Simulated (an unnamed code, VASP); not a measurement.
# AlH3 in two plane-wave programs, part 2 of 2

Wanted: the spread between two codes on one cell, functional and k mesh. The cell is taken from a series of runs on this material, whose earlier steps may have relaxed, scaled, displaced or heated it; both programs get it as it stands.

VASP 6.6.1 and the unnamed code.

So far: The structure; the unnamed code: dielectric response, r2SCAN.

### 3. VASP: dielectric response, r2SCAN

Level of this step: r2SCAN; plane waves and PAW (Al, H) (VASP).

The same cell, functional and mesh now go to VASP, with its own data sets.

Lines of VASP's logs that name or quote its potential files are left out.

File INCAR:

```
SYSTEM = AlH3
PREC = Accurate
ENCUT = 440
EDIFF = 1E-08
NELM = 120
ISMEAR = 0
SIGMA = 0.01
LREAL = .FALSE.
ALGO = Normal
METAGGA = R2SCAN
LASPH = .TRUE.
NBANDS = 14
LORBIT = 11
LWAVE = .FALSE.
LCHARG = .FALSE.
ISIF = 2
LCALCEPS = .TRUE.
LPEAD = .TRUE.
GGA_COMPAT = .FALSE.
EFERMI = MIDGAP
LMIXTAU = .TRUE.
KPAR = 2
```

File POSCAR:

```
AlH3
1.0
    2.2246500000      1.2844022764      3.9345666667
   -2.2246500000      1.2844022764      3.9345666667
    0.0000000000     -2.5688045527      3.9345666667
Al H
2 6
Direct
    0.0000000000      0.0000000000      0.0000000000
    0.5000000000      0.5000000000      0.5000000000
    0.8780000000      0.6220000000      0.2500000000
    0.2500000000      0.8780000000      0.6220000000
    0.6220000000      0.2500000000      0.8780000000
    0.1220000000      0.3780000000      0.7500000000
    0.7500000000      0.1220000000      0.3780000000
    0.3780000000      0.7500000000      0.1220000000
```

File KPOINTS:

```
Automatic mesh
0
Gamma
6 6 6
0 0 0
```

The projector-augmented-wave data sets are Al and H (PBE family, release 64).

Started as:

```sh
$ mpirun -np 2 vasp_std
```

Numbers of over 12 decimals in the logs are rounded to 6 here.

The program printed:

```text
[banner, memory and clock lines left out]
running    2 mpi-ranks, on    1 nodes
 distrk:  each k-point on    1 cores,    2 groups
 distr:  one band on    1 cores,    1 groups

 POSCAR found type information on POSCAR AlH
 POSCAR found :  2 types and       8 ions
|                                                                             |
|               ----> ADVICE to this user running VASP <----                  |
|                                                                             |
|     You enforced a specific xc type in the INCAR file but a different       |
|     [... a line on the potential file left out ...]
|     I HOPE YOU KNOW WHAT YOU ARE DOING!                                     |
|                                                                             |

 LDA part: xc-table for (None), standard interpolation
 POSCAR, INCAR and KPOINTS ok, starting setup
 FFT: planning ... GRIDC
 FFT: planning ... GRID_SOFT
 FFT: planning ... GRID
 WAVECAR not read
 entering main loop
       N       E                     dE             d eps       ncg     rms          rms(c)
DAV:   1    -0.780274529100E+01   -0.78027E+01   -0.42511E+03   896   0.598E+02
DAV:   2    -0.358231396078E+02   -0.28020E+02   -0.26343E+02  1156   0.101E+02
DAV:   3    -0.372800199017E+02   -0.14569E+01   -0.14526E+01  1132   0.221E+01
DAV:   4    -0.372919763521E+02   -0.11956E-01   -0.11956E-01  1062   0.235E+00
DAV:   5    -0.372922677348E+02   -0.29138E-03   -0.29138E-03  1148   0.365E-01    0.895E+00
DAV:   6    -0.348354858198E+02    0.24568E+01   -0.32861E-01   956   0.364E+00    0.514E+00
DAV:   7    -0.351255085215E+02   -0.29002E+00   -0.92350E-01   908   0.715E+00    0.733E-01
DAV:   8    -0.348781973167E+02    0.24731E+00   -0.18963E-01   950   0.415E+00    0.391E-01
DAV:   9    -0.347703099913E+02    0.10789E+00   -0.14595E-01   902   0.294E+00    0.300E-01
DAV:  10    -0.347940086032E+02   -0.23699E-01   -0.35613E-02   956   0.211E+00    0.145E-01
DAV:  11    -0.347720739811E+02    0.21935E-01   -0.32808E-02   896   0.208E+00    0.833E-02
DAV:  12    -0.347802291350E+02   -0.81552E-02   -0.10939E-02   908   0.120E+00    0.697E-02
DAV:  13    -0.347651275708E+02    0.15102E-01   -0.19020E-03   968   0.503E-01    0.217E-02
DAV:  14    -0.347650934286E+02    0.34142E-04   -0.31120E-05  1118   0.494E-02    0.277E-02
[...]
DAV:  18    -0.347645124220E+02   -0.67859E-06   -0.36024E-07   968   0.615E-03    0.602E-03
DAV:  19    -0.347645139539E+02   -0.15319E-05   -0.37715E-07   938   0.526E-03    0.281E-03
DAV:  20    -0.347645143382E+02   -0.38436E-06   -0.81068E-08  1058   0.319E-03    0.268E-03
DAV:  21    -0.347645152312E+02   -0.89292E-06   -0.41303E-08  1028   0.157E-03    0.725E-04
DAV:  22    -0.347645153439E+02   -0.11277E-06   -0.30108E-09   550   0.501E-04    0.639E-04
DAV:  23    -0.347645154796E+02   -0.13571E-06   -0.17701E-09   502   0.439E-04    0.347E-04
DAV:  24    -0.347645155372E+02   -0.57575E-07   -0.55142E-10   478   0.233E-04    0.154E-04
DAV:  25    -0.347645155472E+02   -0.99392E-08   -0.63143E-11   478   0.658E-05
       N       E                     dE             d eps       ncg     rms          rms(c)
SDA:   1    -0.347645155472E+02   -0.34765E+02   -0.36231E-12   952   0.906E-12   0.000E+00
DMP:   2    -0.347645155634E+02   -0.16234E-07   -0.22772E-11   952   0.569E-11   0.103E-13
DMP:   3    -0.347645155634E+02   -0.18531E-10   -0.12054E-11   952   0.182E-11   0.311E-11
 final diagonalization occupied
 p_tot=(  0.157E-11 -0.192E-09 -0.177E+02 )
       N       E                     dE             d eps       ncg     rms          rms(c)
 p_tot=(  0.157E-11 -0.192E-09 -0.177E+02 )
dp_tot=(  0.000E+00  0.000E+00  0.000E+00 )  diag[e(oo)]=(  1.00000    ---      ---   )
SDA:   1    -0.347645155634E+02   -0.17849E-10   -0.45510E-04   952   0.114E-03   0.000E+00
 p_tot=(  0.455E-02 -0.176E-09 -0.177E+02 )
dp_tot=(  0.455E-02  0.160E-10  0.596E-11 )  diag[e(oo)]=(  2.22086    ---      ---   )
DMP:   2    -0.347645506743E+02   -0.35111E-04   -0.27428E-04   952   0.365E-04   0.618E-04
 p_tot=(  0.939E-02 -0.158E-09 -0.177E+02 )
dp_tot=(  0.939E-02  0.340E-10  0.177E-10 )  diag[e(oo)]=(  3.51804    ---      ---   )
DMP:   3    -0.347645673057E+02   -0.16631E-04   -0.62057E-05   952   0.793E-05   0.146E-04
 p_tot=(  0.123E-01 -0.147E-09 -0.177E+02 )
dp_tot=(  0.123E-01  0.453E-10  0.337E-10 )  diag[e(oo)]=(  4.29347    ---      ---   )
DMP:   4    -0.347645696324E+02   -0.23266E-05   -0.20378E-05   952   0.711E-05  -0.388E-05
 p_tot=(  0.131E-01 -0.143E-09 -0.177E+02 )
dp_tot=(  0.131E-01  0.494E-10  0.483E-10 )  diag[e(oo)]=(  4.50858    ---      ---   )
DMP:   5    -0.347645704472E+02   -0.81483E-06   -0.15794E-05   952   0.449E-05  -0.103E-05
 p_tot=(  0.127E-01 -0.144E-09 -0.177E+02 )
dp_tot=(  0.127E-01  0.481E-10  0.574E-10 )  diag[e(oo)]=(  4.40455    ---      ---   )
DMP:   6    -0.347645712239E+02   -0.77665E-06   -0.80143E-06   952   0.205E-05  -0.878E-07
 p_tot=(  0.120E-01 -0.147E-09 -0.177E+02 )
dp_tot=(  0.120E-01  0.452E-10  0.590E-10 )  diag[e(oo)]=(  4.22751    ---      ---   )
DMP:   7    -0.347645716261E+02   -0.40225E-06   -0.53248E-06   952   0.134E-05  -0.130E-07
 p_tot=(  0.116E-01 -0.149E-09 -0.177E+02 )
dp_tot=(  0.116E-01  0.430E-10  0.553E-10 )  diag[e(oo)]=(  4.10371    ---      ---   )
[...]
DMP:   3    -0.347645673054E+02   -0.16632E-04   -0.62057E-05   952   0.793E-05   0.146E-04
 p_tot=( -0.781E-08  0.123E-01 -0.177E+02 )
dp_tot=( -0.321E-07  0.123E-01 -0.136E-08 )  diag[e(oo)]=(    ---    4.29348    ---   )
DMP:   4    -0.347645696322E+02   -0.23268E-05   -0.20378E-05   952   0.711E-05  -0.388E-05
 p_tot=( -0.582E-08  0.131E-01 -0.177E+02 )
dp_tot=( -0.301E-07  0.131E-01 -0.169E-08 )  diag[e(oo)]=(    ---    4.50858    ---   )
DMP:   5    -0.347645704471E+02   -0.81492E-06   -0.15794E-05   952   0.449E-05  -0.103E-05
 p_tot=( -0.186E-08  0.127E-01 -0.177E+02 )
dp_tot=( -0.261E-07  0.127E-01 -0.248E-08 )  diag[e(oo)]=(    ---    4.40455    ---   )
DMP:   6    -0.347645712238E+02   -0.77673E-06   -0.80143E-06   952   0.205E-05  -0.878E-07
 p_tot=(  0.538E-09  0.120E-01 -0.177E+02 )
dp_tot=( -0.237E-07  0.120E-01 -0.372E-08 )  diag[e(oo)]=(    ---    4.22751    ---   )
DMP:   7    -0.347645716262E+02   -0.40239E-06   -0.53248E-06   952   0.134E-05  -0.130E-07
 p_tot=(  0.673E-09  0.116E-01 -0.177E+02 )
dp_tot=( -0.236E-07  0.116E-01 -0.502E-08 )  diag[e(oo)]=(    ---    4.10371    ---   )
DMP:   8    -0.347645719707E+02   -0.34455E-06   -0.38422E-06   952   0.764E-06   0.379E-06
 p_tot=( -0.347E-09  0.114E-01 -0.177E+02 )
dp_tot=( -0.246E-07  0.114E-01 -0.603E-08 )  diag[e(oo)]=(    ---    4.04990    ---   )
DMP:   9    -0.347645722174E+02   -0.24663E-06   -0.17041E-06   952   0.287E-06   0.269E-06
 p_tot=( -0.125E-08  0.113E-01 -0.177E+02 )
dp_tot=( -0.255E-07  0.113E-01 -0.657E-08 )  diag[e(oo)]=(    ---    4.03592    ---   )
DMP:  10    -0.347645723065E+02   -0.89146E-07   -0.52028E-07   952   0.119E-06   0.213E-07
 p_tot=( -0.148E-08  0.113E-01 -0.177E+02 )
dp_tot=( -0.257E-07  0.113E-01 -0.661E-08 )  diag[e(oo)]=(    ---    4.03347    ---   )
DMP:  11    -0.347645723258E+02   -0.19273E-07   -0.25466E-07   952   0.796E-07  -0.307E-07
 p_tot=( -0.123E-08  0.113E-01 -0.177E+02 )
dp_tot=( -0.255E-07  0.113E-01 -0.626E-08 )  diag[e(oo)]=(    ---    4.03168    ---   )
DMP:  12    -0.347645723375E+02   -0.11726E-07   -0.19019E-07   952   0.491E-07  -0.307E-08
 p_tot=( -0.878E-09  0.113E-01 -0.177E+02 )
dp_tot=( -0.251E-07  0.113E-01 -0.573E-08 )  diag[e(oo)]=(    ---    4.03111    ---   )
DMP:  13    -0.347645723487E+02   -0.11135E-07   -0.11988E-07   952   0.256E-07   0.842E-08
 p_tot=( -0.703E-09  0.113E-01 -0.177E+02 )
dp_tot=( -0.250E-07  0.113E-01 -0.523E-08 )  diag[e(oo)]=(    ---    4.03393    ---   )
DMP:  14    -0.347645723560E+02   -0.73583E-08   -0.62968E-08   952   0.124E-07   0.643E-08
 final diagonalization full
 p_tot=( -0.725E-09  0.113E-01 -0.177E+02 )
dp_tot=( -0.250E-07  0.113E-01 -0.492E-08 )  diag[e(oo)]=(    ---    4.03953    ---   )
       N       E                     dE             d eps       ncg     rms          rms(c)
SDA:   1    -0.347645155630E+02    0.56786E-04   -0.29870E-11   448   0.747E-11   0.000E+00
DMP:   2    -0.347645155629E+02    0.51955E-10   -0.30222E-12   448   0.160E-11  -0.222E-11
 final diagonalization occupied
 p_tot=(  0.224E-08  0.474E-08 -0.177E+02 )
       N       E                     dE             d eps       ncg     rms          rms(c)
 p_tot=(  0.224E-08  0.474E-08 -0.177E+02 )
dp_tot=(  0.000E+00  0.000E+00  0.000E+00 )  diag[e(oo)]=(    ---      ---    1.00000 )
SDA:   1    -0.347645155629E+02    0.94900E-10   -0.46013E-04   448   0.115E-03   0.000E+00
 p_tot=(  0.122E-08  0.192E-08 -0.177E+02 )
dp_tot=( -0.102E-08 -0.282E-08  0.460E-02 )  diag[e(oo)]=(    ---      ---    2.23435 )
DMP:   2    -0.347645513817E+02   -0.35819E-04   -0.28790E-04   448   0.387E-04   0.641E-04
 p_tot=(  0.168E-09 -0.707E-09 -0.177E+02 )
dp_tot=( -0.207E-08 -0.545E-08  0.955E-02 )  diag[e(oo)]=(    ---      ---    3.56306 )
DMP:   3    -0.347645693486E+02   -0.17967E-04   -0.72230E-05   448   0.877E-05   0.179E-04
 p_tot=( -0.406E-09 -0.173E-08 -0.177E+02 )
dp_tot=( -0.264E-08 -0.648E-08  0.126E-01 )  diag[e(oo)]=(    ---      ---    4.38440 )
DMP:   4    -0.347645724505E+02   -0.31019E-05   -0.22099E-05   448   0.685E-05  -0.255E-05
 p_tot=( -0.507E-09 -0.140E-08 -0.177E+02 )
dp_tot=( -0.274E-08 -0.615E-08  0.136E-01 )  diag[e(oo)]=(    ---      ---    4.64571 )
DMP:   5    -0.347645733239E+02   -0.87344E-06   -0.14703E-05   448   0.429E-05  -0.118E-05
 p_tot=( -0.373E-09 -0.650E-09 -0.177E+02 )
dp_tot=( -0.261E-08 -0.539E-08  0.133E-01 )  diag[e(oo)]=(    ---      ---    4.57400 )
DMP:   6    -0.347645740002E+02   -0.67628E-06   -0.76109E-06   448   0.207E-05  -0.323E-06
 p_tot=( -0.223E-09 -0.173E-09 -0.177E+02 )
dp_tot=( -0.246E-08 -0.492E-08  0.127E-01 )  diag[e(oo)]=(    ---      ---    4.40978 )
DMP:   7    -0.347645743812E+02   -0.38097E-06   -0.55355E-06   448   0.140E-05  -0.238E-07
 p_tot=( -0.147E-09 -0.130E-09 -0.177E+02 )
dp_tot=( -0.238E-08 -0.487E-08  0.122E-01 )  diag[e(oo)]=(    ---      ---    4.28308 )
DMP:   8    -0.347645747501E+02   -0.36899E-06   -0.41023E-06   448   0.795E-06   0.445E-06
 p_tot=( -0.134E-09 -0.320E-09 -0.177E+02 )
dp_tot=( -0.237E-08 -0.506E-08  0.120E-01 )  diag[e(oo)]=(    ---      ---    4.21883 )
DMP:   9    -0.347645750197E+02   -0.26954E-06   -0.18399E-06   448   0.296E-06   0.316E-06
 p_tot=( -0.141E-09 -0.493E-09 -0.177E+02 )
dp_tot=( -0.238E-08 -0.524E-08  0.119E-01 )  diag[e(oo)]=(    ---      ---    4.19409 )
DMP:  10    -0.347645751196E+02   -0.99871E-07   -0.56442E-07   448   0.120E-06   0.407E-07
 p_tot=( -0.142E-09 -0.540E-09 -0.177E+02 )
dp_tot=( -0.238E-08 -0.528E-08  0.119E-01 )  diag[e(oo)]=(    ---      ---    4.18431 )
DMP:  11    -0.347645751418E+02   -0.22265E-07   -0.25683E-07   448   0.781E-07  -0.267E-07
 p_tot=( -0.133E-09 -0.488E-09 -0.177E+02 )
dp_tot=( -0.237E-08 -0.523E-08  0.119E-01 )  diag[e(oo)]=(    ---      ---    4.17916 )
DMP:  12    -0.347645751530E+02   -0.11215E-07   -0.18076E-07   448   0.479E-07  -0.512E-08
 p_tot=( -0.125E-09 -0.417E-09 -0.177E+02 )
dp_tot=( -0.236E-08 -0.516E-08  0.118E-01 )  diag[e(oo)]=(    ---      ---    4.17804 )
DMP:  13    -0.347645751631E+02   -0.10096E-07   -0.11802E-07   448   0.261E-07   0.652E-08
 p_tot=( -0.125E-09 -0.380E-09 -0.177E+02 )
dp_tot=( -0.236E-08 -0.512E-08  0.119E-01 )  diag[e(oo)]=(    ---      ---    4.18170 )
DMP:  14    -0.347645751704E+02   -0.72837E-08   -0.68393E-08   448   0.134E-07   0.705E-08
 final diagonalization full
 p_tot=( -0.129E-09 -0.385E-09 -0.177E+02 )
dp_tot=( -0.237E-08 -0.513E-08  0.119E-01 )  diag[e(oo)]=(    ---      ---    4.18850 )
   1 F= -.34764575E+02 E0= -.34764575E+02  d E =0.000000E+00
```

Parts of OUTCAR (step 3):

```text
ion  position               nearest neighbor table
   1  0.000  0.000  0.000-   5 1.72   8 1.72   7 1.72   4 1.72   3 1.72   6 1.72   2 3.24   2 3.24
                             2 3.24   2 3.24   2 3.24   2 3.24
   2  0.500  0.500  0.500-   4 1.72   7 1.72   5 1.72   8 1.72   3 1.72   6 1.72   1 3.24   1 3.24
                             1 3.24   1 3.24   1 3.24   1 3.24
   3  0.878  0.622  0.250-   1 1.72   2 1.72
   4  0.250  0.878  0.622-   2 1.72   1 1.72
   5  0.622  0.250  0.878-   1 1.72   2 1.72
   6  0.122  0.378  0.750-   1 1.72   2 1.72
   7  0.750  0.122  0.378-   2 1.72   1 1.72
   8  0.378  0.750  0.122-   1 1.72   2 1.72

  LATTYP: Found a trigonal (rhomboedric) cell.
 ALAT       =     4.6988904738
 COS(alpha) =     0.5517061931

 Subroutine GETGRP returns: Found 12 space group operations
 (whereof  6 operations were pure point group operations)

The static configuration has the point symmetry S_6 .
 The point group associated with its full space group is D_3d.

 Found     32 irreducible k-points:

   k-points           NKPTS =     32   k-points in BZ     NKDIM =     32   number of bands    NBANDS=     14

   dimension x,y,z NGX =    32 NGY =   32 NGZ =   32
   dimension x,y,z NGXF=    64 NGYF=   64 NGZF=   64

   ENCUT  =  440.0 eV  32.34 Ry    5.69 a.u.   8.04  8.04  8.04*2*pi/ulx,y,z

   NELECT =      12.0000    total number of electrons

 k-points in reciprocal lattice and weights: Automatic mesh
   0.00000000  0.00000000  0.00000000       0.005
   0.16666667  0.00000000  0.00000000       0.028
   0.33333333  0.00000000  0.00000000       0.028
   0.50000000 -0.00000000 -0.00000000       0.014
   0.16666667  0.16666667  0.00000000       0.028
   0.33333333  0.16666667  0.00000000       0.056
   0.50000000  0.16666667 -0.00000000       0.056
  -0.33333333  0.16666667 -0.00000000       0.056
  -0.16666667  0.16666667  0.00000000       0.028
[...]
-0.33333333  0.50000000  0.33333333       0.028
   0.50000000  0.50000000  0.50000000       0.005

 average (electrostatic) potential at core
       1 -80.6518       2 -80.6518       3 -35.5671       4 -35.5671       5 -35.5671
       6 -35.5671       7 -35.5671       8 -35.5671

            Ionic dipole moment: p[ion]=(     0.00000    -0.00000   -17.70555 ) |e| Angst

 Total electronic dipole moment: p[elc]=(    -0.00000    -0.00000     0.01189 ) |e| Angst

 MACROSCOPIC STATIC DIELECTRIC TENSOR (including local field effects)
 ------------------------------------------------------
           4.039530     0.000000     0.000000
           0.000000     4.039530     0.000000
           0.000000     0.000000     4.188504
 ------------------------------------------------------

 PIEZOELECTRIC TENSOR (including local field effects) (C/m^2)
          XX          YY          ZZ          XY          YZ          ZX
  --------------------------------------------------------------------------------
  x     0.00000     0.00000     0.00000     0.00000     0.00000     0.00000
  y     0.00000     0.00000     0.00000     0.00000     0.00000     0.00000
  z     0.00000     0.00000     0.00000     0.00000     0.00000     0.00000

 BORN EFFECTIVE CHARGES (including local field effects) (in |e|, cummulative output)
 ---------------------------------------------------------------------------------
 ion    1
    1     2.61947     0.44640     0.00000
    2    -0.44640     2.61947     0.00000
    3     0.00000     0.00000     2.79447
 ion    2
    1     2.61947    -0.44640     0.00000
    2     0.44640     2.61947     0.00000
    3     0.00000     0.00000     2.79447
 ion    3
    1    -0.64096     0.00000     0.00000
    2     0.00000    -1.10535    -0.39075
    3     0.00000    -0.38480    -0.93149
 ion    4
    1    -0.98926    -0.20109     0.33840
    2    -0.20109    -0.75706     0.19538
    3     0.33325     0.19240    -0.93149
 ion    5
    1    -0.98926     0.20109    -0.33840
    2     0.20109    -0.75706     0.19538
    3    -0.33325     0.19240    -0.93149
 ion    6
    1    -0.64096     0.00000     0.00000
    2    -0.00000    -1.10535    -0.39075
    3     0.00000    -0.38480    -0.93149
 ion    7
    1    -0.98926    -0.20109     0.33840
    2    -0.20109    -0.75706     0.19538
    3     0.33325     0.19240    -0.93149
 ion    8
    1    -0.98926     0.20109    -0.33840
    2     0.20109    -0.75706     0.19538
    3    -0.33325     0.19240    -0.93149

  Total       -0.6899093     -0.6899093     -0.6748841     -0.0000000     -0.0000000      0.0000000
  in kB      -16.3867059    -16.3867059    -16.0298282     -0.0000000     -0.0000000      0.0000000
  external PRESSURE =     -16.2677467 kB  Pullay stress =       0.0000000 kB

  energy-cutoff  :      440.00
  volume of cell :       67.45
      direct lattice vectors                 reciprocal lattice vectors
     2.224650000  1.284402276  3.934566667     0.224754456  0.129762046  0.084719198
    -2.224650000  1.284402276  3.934566667    -0.224754456  0.129762046  0.084719198
     0.000000000 -2.568804553  3.934566667     0.000000000 -0.259524091  0.084719198

 POSITION                                       TOTAL-FORCE (eV/Angst)
 -----------------------------------------------------------------------------------
      0.00000      0.00000      0.00000        -0.000000      0.000000      0.000000
      0.00000      0.00000      5.90185        -0.000000      0.000000      0.000000
      0.56951      1.28440      6.88549        -0.038853      0.000000     -0.000000
     -1.39708     -0.14899      6.88549         0.019427     -0.033648      0.000000
      0.82757     -1.13541      6.88549         0.019427      0.033648      0.000000
     -0.56951     -1.28440      4.91821         0.038853     -0.000000     -0.000000
      1.39708      0.14899      4.91821        -0.019427      0.033648      0.000000
     -0.82757      1.13541      4.91821        -0.019427     -0.033648      0.000000
 -----------------------------------------------------------------------------------
    total drift:                               -0.000000     -0.000000      0.000000
```

### 4. Differences

Known differences besides the potentials themselves: VASP keeps PBE cores, the unnamed code makes them for the functional; fixed occupations in the unnamed code, narrow Gaussian smearing in VASP; VASP's response is taken on the typed mesh, the unnamed code refines its own for the field response alone; the cutoff is 500 eV in the unnamed code and 440 eV in VASP; VASP takes ε∞ from a finite field, the unnamed code from linear response. Total energies have different zeros and are not compared.

Compared:

| quantity | unnamed code | VASP | difference |
| --- | --- | --- | --- |
| ε∞ xx | 4.05 | 4.04 | +0.34 % |
| ε∞ yy | 4.05 | 4.04 | +0.34 % |
| ε∞ zz | 4.20 | 4.19 | +0.34 % |
| Born charge of Al1 (mean of the diagonal) (e) | 2.69 | 2.68 | +0.01 |
| Born charge of H3 (mean of the diagonal) (e) | -0.90 | -0.89 | 0.00 |

### 5. Results

```json
{"difference in ε∞ zz (dielectric response, r2SCAN)": "0.34 %"}
```

The difference in ε∞ zz is 0.34 % (dielectric response, r2SCAN), within the 5 % picked in this series as the mark of a large difference. Such differences can come from data sets, numerical settings and the points named under the comparisons, not from the functional's error against experiment.

[Lines on the potential files, build, host, timing and source positions are cut from VASP's logs without a mark.]

[Logs are printed without paths, hosts, clocks, repeated set-up lines and the standing remarks that a program may print on its own settings, such as how far it seeks lower states.]

[Hosts, paths, dates, database ids (printed as entryN), source tags and the programs' standing remarks are cut or masked in the printed files.]

[VASP runs that did not converge can be left out without a line of their own.]
